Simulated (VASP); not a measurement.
# NbZn3 (P4/mmm) in VASP: further runs

NbZn3 is run at these levels: PBEsol; tasks: electric field gradients.

Everything below comes from runs of VASP 6.6.1. Logs are shortened: lines on timing, memory, paths and dates and some standing lists are left out, and cuts for length are marked.

## 1. The cell of the first run

The structure is tetragonal, space group P4/mmm (No. 123). Conventional cell: a = 3.934 Å, b = 3.934 Å, c = 4.013 Å, α = 90.00°, β = 90.00°, γ = 90.00°. Nb (site symmetry 4/mmm) has 12 Zn at 2.78 to 2.81 Å within 3.7 Å. Zn (site symmetry mmm) has 8 Zn at 2.78 to 2.81 Å and 4 Nb at 2.81 Å within 3.7 Å. Within 3.7 Å of Zn (site symmetry 4/mmm) lie 4 Nb at 2.78 Å and 8 Zn at 2.81 Å.

## 2. Electric field gradients, PBEsol (zz strain of +2 %)

Contents of INCAR:

```
PREC = Accurate
ENCUT = 520
EDIFF = 1E-8
ISMEAR = -1
SIGMA = 0.05
LREAL = False
LASPH = True
NELM = 80
ALGO = Normal
ISIF = 2
LWAVE = False
LCHARG = False
GGA = PS
LEFG = True
NBANDS = 32
```

Contents of KPOINTS:

```
Automatic mesh
0
Gamma
  10 10 10
```

Contents of POSCAR:

```
NbZn3
1.0
    3.9340000000      0.0000000000      0.0000000000
    0.0000000000      3.9340000000      0.0000000000
    0.0000000000      0.0000000000      4.0126800000
Nb Zn
1 3
Direct
    0.0000000000      0.0000000000      0.0000000000
    0.0000000000      0.5000000000      0.5000000000
    0.5000000000      0.0000000000      0.5000000000
    0.5000000000      0.5000000000      0.0000000000
```

Potentials or basis: VASP PAW PBE potentials, release 64 (Nb_sv, Zn).

Run with:

```bash
> cat potpaw_PBE.64/Nb_sv/POTCAR potpaw_PBE.64/Zn/POTCAR > POTCAR
> mpirun -np 1 vasp_std > vasp.out
```

OUTCAR:

```text
PREC = Accurate
   ENCUT = 520
   EDIFF = 1E-8
   ISMEAR = -1
   LREAL = False
   LASPH = True
   NELM = 80
   ISIF = 2
   GGA = PS

 ion  position               nearest neighbor table
   1  0.000  0.000  0.000-   4 2.78   4 2.78   4 2.78   4 2.78   3 2.81   2 2.81   3 2.81   2 2.81
                             3 2.81   2 2.81   3 2.81   2 2.81
   2  0.000  0.500  0.500-   3 2.78   3 2.78   3 2.78   3 2.78   4 2.81   1 2.81   1 2.81   1 2.81
                             4 2.81   4 2.81   4 2.81   1 2.81
   3  0.500  0.000  0.500-   2 2.78   2 2.78   2 2.78   2 2.78   4 2.81   1 2.81   4 2.81   4 2.81
                             1 2.81   4 2.81   1 2.81   1 2.81
   4  0.500  0.500  0.000-   1 2.78   1 2.78   1 2.78   1 2.78   3 2.81   2 2.81   3 2.81   3 2.81
                             3 2.81   2 2.81   2 2.81   2 2.81

  LATTYP: Found a simple tetragonal cell.
 ALAT       =     3.9340000000
 C/A-ratio  =     1.0200000000

  Lattice vectors:

 A1 = (   3.9340000000,   0.0000000000,   0.0000000000)
 A2 = (   0.0000000000,   3.9340000000,   0.0000000000)
 A3 = (   0.0000000000,   0.0000000000,   4.0126800000)

Analysis of symmetry for initial positions (statically):
=====================================================================
 Subroutine PRICEL returns:
 Original cell was already a primitive cell.

 Routine SETGRP: Setting up the symmetry group for a
 simple tetragonal supercell.

 Subroutine GETGRP returns: Found 16 space group operations
 (whereof 16 operations were pure point group operations)
 out of a pool of 16 trial point group operations.

The static configuration has the point symmetry D_4h.

Analysis of symmetry for dynamics (positions and initial velocities):
=====================================================================
 Subroutine PRICEL returns:
 Original cell was already a primitive cell.

 Routine SETGRP: Setting up the symmetry group for a
 simple tetragonal supercell.

 Subroutine GETGRP returns: Found 16 space group operations
 (whereof 16 operations were pure point group operations)
 out of a pool of 16 trial point group operations.

The dynamic configuration has the point symmetry D_4h.

 Subroutine INISYM returns: Found 16 space group operations
 (whereof 16 operations are pure point group operations),
 and found     1 'primitive' translations

----------------------------------------------------------------------------------------

                                     Primitive cell

  volume of cell :      62.1017

  direct lattice vectors                    reciprocal lattice vectors
     3.934000000  0.000000000  0.000000000     0.254194204  0.000000000  0.000000000
     0.000000000  3.934000000  0.000000000     0.000000000  0.254194204  0.000000000
     0.000000000  0.000000000  4.012680000     0.000000000  0.000000000  0.249210004

  length of vectors
     3.934000000  3.934000000  4.012680000     0.254194204  0.254194204  0.249210004

  position of ions in fractional coordinates (direct lattice)
     0.000000000  0.000000000  0.000000000
     0.000000000  0.500000000  0.500000000
     0.500000000  0.000000000  0.500000000
     0.500000000  0.500000000  0.000000000

  ion indices of the primitive-cell ions
   primitive index   ion index
                 1           1
                 2           2
                 3           3
                 4           4

----------------------------------------------------------------------------------------

 KPOINTS: Automatic mesh

Automatic generation of k-mesh.
 Grid dimensions read from file:
 generate k-points for:   10   10   10

 Generating k-lattice:

  Cartesian coordinates                     Fractional coordinates (reciprocal lattice)
     0.025419420  0.000000000  0.000000000     0.100000000  0.000000000  0.000000000
     0.000000000  0.025419420  0.000000000     0.000000000  0.100000000  0.000000000
     0.000000000  0.000000000  0.024921000     0.000000000  0.000000000  0.100000000

  Length of vectors
     0.025419420  0.025419420  0.024921000

[... 43 lines left out ...]
 SYSTEM =  unknown system
   PREC   = accura    normal or accurate (medium, high low for compatibility)
   ISTART =      0    job   : 0-new  1-cont  2-samecut
   ICHARG =      2    charge: 1-file 2-atom 10-const
   ISPIN  =      1    spin polarized calculation?
   LNONCOLLINEAR =      F non collinear calculations
   LSORBIT =      F    spin-orbit coupling
   LASPH  =      T    aspherical Exc in radial PAW
   ENCUT  =  520.0 eV  38.22 Ry    6.18 a.u.   7.31  7.31  7.46*2*pi/ulx,y,z
   NELM   =     80;   NELMIN=  2; NELMDL= -5     # of ELM steps
   EDIFF  = 0.1E-07   stopping-criterion for ELM
   LREAL  =      F    real-space projection
   EDIFFG = 0.1E-06   stopping-criterion for IOM
   NSW    =      0    number of steps for IOM
   IBRION =     -1    ionic relax: 0-MD 1-quasi-New 2-CG
   NFREE  =      0    steps in history (QN), initial steepest desc. (CG)
   ISIF   =      2    stress and relaxation
   ISYM   =      2    0-nonsym 1-usesym 2-fastsym
   POTIM  = 0.5000    time-step for ionic-motion
   TEBEG  =    0.0;   TEEND  =   0.0 temperature during run
   PSTRESS=    0.0 pullay stress
   NELECT =      49.0000    total number of electrons
   NUPDOWN=      -1.0000    fix difference up-down
   EMIN   =  10.00;   EMAX   =-10.00  energy-range for DOS
   EFERMI =   0.00;   METHOD = LEGACY
   ISMEAR =    -1;   SIGMA  =   0.05  broadening in eV -4-tet -1-fermi 0-gaus
   EFERMI_NEDOS =   21; number of points for ismear=-14 and -15
   IALGO  =     38    algorithm
   IMIX   =      4    mixing-type and parameters
     AMIX     =   0.40;   BMIX     =  1.00
     AMIX_MAG =   1.60;   BMIX_MAG =  1.00
  volume/ion in A,a.u.               =      15.53       104.77
  Fermi-wavevector in a.u.,A,eV,Ry     =   1.512768  2.858718 31.136501  2.288468
  Thomas-Fermi vector in A             =   2.622649
   LORBIT       =      0    0 simple, 1 ext, 2 COOP (PROOUT), +10 PAW based schemes
   GGA     = PS    functional components
   LHFCALC =     F    Hartree Fock is set to
   AEXX    =    0.0000 exact exchange contribution
   IVDW    =     0    specifies the selected vdW correction
   LEPSILON=     F    determine dielectric tensor
   LRPA    =     F    only Hartree local field effects (RPA)
 non-spin polarized calculation
  energy-cutoff  :      520.00
  volume of cell :       62.10
 maximum number of plane-waves:      1703
 NGX is ok and might be reduce to    30
   NGX = 15   NGY = 15   NGZ = 15

 number of electron      49.0000048 magnetization

 Free energy of the ion-electron system (eV)
  ---------------------------------------------------
  ext. energy  EPLUGINS =         0.00000000
  ---------------------------------------------------
  free energy    TOTEN  =       -16.32061242 eV

  energy without entropy =      -16.31098970  energy(sigma->0) =      -16.31580106

 E-fermi :   4.9571     XC(G=0): -12.1124

 val. band max:        4.9406886340   @ k =   0.3000   0.3000   0.1000
 cond. band min:       4.9803258893   @ k =   0.1000   0.0000   0.0000
 fundamental gap:      0.0396372553
 Fermi energy:         4.9571412482

 k-point     1 :       0.0000    0.0000    0.0000
  band No.  band energies     occupation
      1     -49.6321      2.00000
      2     -25.7280      2.00000
      3     -25.7042      2.00000
      4     -25.7042      2.00000
      5      -4.1195      2.00000
      6      -2.5066      2.00000
[... 829 lines left out ...]
     31      12.3167      0.00000
     32      13.3644      0.00000

 [... further k-points ...]

------------------------ aborting loop because EDIFF is reached ----------------------------------------

  FORCE on cell =-STRESS in cart. coord.  units (eV):
  Direction    XX          YY          ZZ          XY          YZ          ZX
  --------------------------------------------------------------------------------------
  -------------------------------------------------------------------------------------
  Total       -2.5555891     -2.5555891     -3.3806875      0.0000000      0.0000000      0.0000000
  in kB      -65.9323228    -65.9323228    -87.2192559      0.0000000      0.0000000      0.0000000
  external PRESSURE =     -73.0279672 kB  Pullay stress =       0.0000000 kB

 VOLUME and BASIS-vectors are now :
 -----------------------------------------------------------------------------
  energy-cutoff  :      520.00
  volume of cell :       62.10
      direct lattice vectors                 reciprocal lattice vectors
     3.934000000  0.000000000  0.000000000     0.254194204  0.000000000  0.000000000
     0.000000000  3.934000000  0.000000000     0.000000000  0.254194204  0.000000000
     0.000000000  0.000000000  4.012680000     0.000000000  0.000000000  0.249210004

 POSITION                                       TOTAL-FORCE (eV/Angst)
 -----------------------------------------------------------------------------------
      0.00000      0.00000      0.00000         0.000000      0.000000      0.000000
      0.00000      1.96700      2.00634         0.000000      0.000000      0.000000
      1.96700      0.00000      2.00634         0.000000      0.000000      0.000000
      1.96700      1.96700      0.00000         0.000000      0.000000      0.000000
 -----------------------------------------------------------------------------------
    total drift:                                0.000000      0.000000     -0.000000

  FREE ENERGIE OF THE ION-ELECTRON SYSTEM (eV)
  ---------------------------------------------------
  free  energy   TOTEN  =       -16.3206124199 eV

  energy  without entropy=      -16.3109897028  energy(sigma->0) =      -16.31580106

 Electric field gradients (V/A^2)
---------------------------------------------------------------------
 ion       V_xx      V_yy      V_zz      V_xy      V_xz      V_yz
---------------------------------------------------------------------
   1      -5.317    -5.317    10.633    -0.000    -0.000     0.000
   2      59.853   -29.548   -30.305     0.000    -0.000    -0.000
   3     -29.548    59.853   -30.305    -0.000     0.000    -0.000
   4     -30.422   -30.422    60.845     0.000     0.000     0.000
---------------------------------------------------------------------

 Electric field gradients after diagonalization (V/A^2)
 (convention: |V_zz| > |V_xx| > |V_yy|)
----------------------------------------------------------------------
 ion       V_xx      V_yy      V_zz     asymmetry (V_yy - V_xx)/ V_zz
----------------------------------------------------------------------
   1      -5.317    -5.317    10.633       0.000
   2     -30.305   -29.548    59.853       0.013
   3     -30.305   -29.548    59.853       0.013
   4     -30.422   -30.422    60.845       0.000
----------------------------------------------------------------------

           NMR quadrupolar parameters

 Cq : quadrupolar parameter    Cq=e*Q*V_zz/h
 eta: asymmetry parameters     (V_yy - V_xx)/ V_zz
 Q  : nuclear electric quadrupole moment in mb (millibarn)
----------------------------------------------------------------------
 ion       Cq(MHz)       eta       Q (mb)
----------------------------------------------------------------------
   1       0.026       0.000       1.000
   2       0.145       0.013       1.000
   3       0.145       0.013       1.000
   4       0.147       0.000       1.000
----------------------------------------------------------------------
```

Run time: 3.9 min. Hardware: 1 thread of Intel Xeon Platinum 8259CL at 2.50GHz (Skylake/Cascade Lake), shared host; peak memory 0.33 GiB.

What came out:

| Item | Value |
| --- | --- |
| Free energy | -16.3206 eV |
| Pressure | -7.3 GPa |
| Band gap on the k mesh | zero (an odd number of electrons rules out a gap without spin polarisation) |
| Largest electric field gradient by atom | Nb +10.6; Zn +59.9, +60.8 (each value once) V/Å² |

Stress tensor (GPa, compression positive):
```
-6.59  0.00  0.00
 0.00 -6.59  0.00
 0.00  0.00 -8.72
```

Electric field gradients, principal values (V/Å²):
```
atom    least   middle  greatest (by size)
1 Nb   -5.317   -5.317              10.633
2 Zn  -29.548  -30.305              59.853
3 Zn  -29.548  -30.305              59.853
4 Zn  -30.422  -30.422              60.845
```

Caveat: the cell differs from its parent crystal (zz strain of +2 %); the cell stands under tension; without QUAD_EFG the Cq values of the log hold for a quadrupole moment of 1 mb, not for the nuclei; the PAW data sets were made with another functional, which shifts forces and pressure a little.

## 3. Electric field gradients, PBEsol (zz strain of +2 %)

Contents of INCAR:

```
SYSTEM = NbZn3
PREC = Accurate ; ENCUT = 520
EDIFF = 1E-8 ; ISMEAR = -1
SIGMA = 0.05 ; LREAL = .FALSE.
LASPH = .TRUE. ; NELM = 60
ALGO = Normal ; ISIF = 2
LWAVE = .FALSE. ; LCHARG = .FALSE.
GGA = PS ; LEFG = .TRUE.
NBANDS = 32
```

Contents of KPOINTS:

```
regular mesh
0
G
  10 10 10
  0 0 0
```

POSCAR is that of step 2.

Potentials or basis: VASP PAW PBE potentials, release 64 (Nb_sv, Zn).

Run with:

```bash
> cat potpaw_PBE.64/Nb_sv/POTCAR potpaw_PBE.64/Zn/POTCAR > POTCAR
> mpirun -np 1 vasp_std > vasp.out
```

OUTCAR:

```text
SYSTEM = NbZn3
   PREC = Accurate
   ENCUT = 520
   EDIFF = 1E-8
   ISMEAR = -1
   LREAL = .FALSE.
   LASPH = .TRUE.
   NELM = 60
   ISIF = 2
   GGA = PS

 ion  position               nearest neighbor table
   1  0.000  0.000  0.000-   4 2.78   4 2.78   4 2.78   4 2.78   3 2.81   2 2.81   3 2.81   2 2.81
                             3 2.81   2 2.81   3 2.81   2 2.81
   2  0.000  0.500  0.500-   3 2.78   3 2.78   3 2.78   3 2.78   4 2.81   1 2.81   1 2.81   1 2.81
                             4 2.81   4 2.81   4 2.81   1 2.81
   3  0.500  0.000  0.500-   2 2.78   2 2.78   2 2.78   2 2.78   4 2.81   1 2.81   4 2.81   4 2.81
                             1 2.81   4 2.81   1 2.81   1 2.81
   4  0.500  0.500  0.000-   1 2.78   1 2.78   1 2.78   1 2.78   3 2.81   2 2.81   3 2.81   3 2.81
                             3 2.81   2 2.81   2 2.81   2 2.81
[... 1076 lines left out ...]
   1      -5.317    -5.317    10.633    -0.000    -0.000     0.000
   2      59.853   -29.548   -30.305     0.000    -0.000    -0.000
   3     -29.548    59.853   -30.305    -0.000     0.000    -0.000
   4     -30.422   -30.422    60.845     0.000     0.000     0.000
---------------------------------------------------------------------

 Electric field gradients after diagonalization (V/A^2)
 (convention: |V_zz| > |V_xx| > |V_yy|)
----------------------------------------------------------------------
 ion       V_xx      V_yy      V_zz     asymmetry (V_yy - V_xx)/ V_zz
----------------------------------------------------------------------
   1      -5.317    -5.317    10.633       0.000
   2     -30.305   -29.548    59.853       0.013
   3     -30.305   -29.548    59.853       0.013
   4     -30.422   -30.422    60.845       0.000
----------------------------------------------------------------------

           NMR quadrupolar parameters

 Cq : quadrupolar parameter    Cq=e*Q*V_zz/h
 eta: asymmetry parameters     (V_yy - V_xx)/ V_zz
 Q  : nuclear electric quadrupole moment in mb (millibarn)
----------------------------------------------------------------------
 ion       Cq(MHz)       eta       Q (mb)
----------------------------------------------------------------------
   1       0.026       0.000       1.000
   2       0.145       0.013       1.000
   3       0.145       0.013       1.000
   4       0.147       0.000       1.000
----------------------------------------------------------------------
```

stdout:

```text
POSCAR found type information on POSCAR NbZn
 POSCAR found :  2 types and       4 ions
 scaLAPACK will be used
 -----------------------------------------------------------------------------
|                                                                             |
|                                                                             |
|     You enforced a specific xc type in the INCAR file but a different       |
|     I HOPE YOU KNOW WHAT YOU ARE DOING!                                     |
|                                                                             |
 -----------------------------------------------------------------------------

 LDA part: xc-table for (Slater+PW92), standard interpolation
 POSCAR, INCAR and KPOINTS ok, starting setup
 FFT: planning ... GRIDC
 FFT: planning ... GRID_SOFT
 FFT: planning ... GRID
 WAVECAR not read
 entering main loop
ion   1

ion   2

ion   3

ion   4
```

It took 4.1 min on 1 thread of Intel Xeon Platinum 8259CL at 2.50GHz (Skylake/Cascade Lake), shared host; peak memory 0.33 GiB.

Results:

```
Free energy                             : -16.3206 eV
Pressure                                : -7.3 GPa
Band gap on the k mesh                  : zero (an odd number of electrons rules out a gap without spin polarisation)
Largest electric field gradient by atom : Nb +10.6; Zn +59.9, +60.8 (each value once) V/Å²
```

Electric field gradients, principal values (V/Å²):
```csv
atom,least,middle,greatest (by size)
1 Nb,-5.317,-5.317,10.633
2 Zn,-29.548,-30.305,59.853
3 Zn,-29.548,-30.305,59.853
4 Zn,-30.422,-30.422,60.845
```

Caveat: the cell differs from its parent crystal (zz strain of +2 %); the cell stands under tension; without QUAD_EFG the Cq values of the log hold for a quadrupole moment of 1 mb, not for the nuclei; the PAW data sets were made with another functional, which shifts forces and pressure a little.

The gap in the log of VASP goes by the Fermi energy; the results here count the filled bands.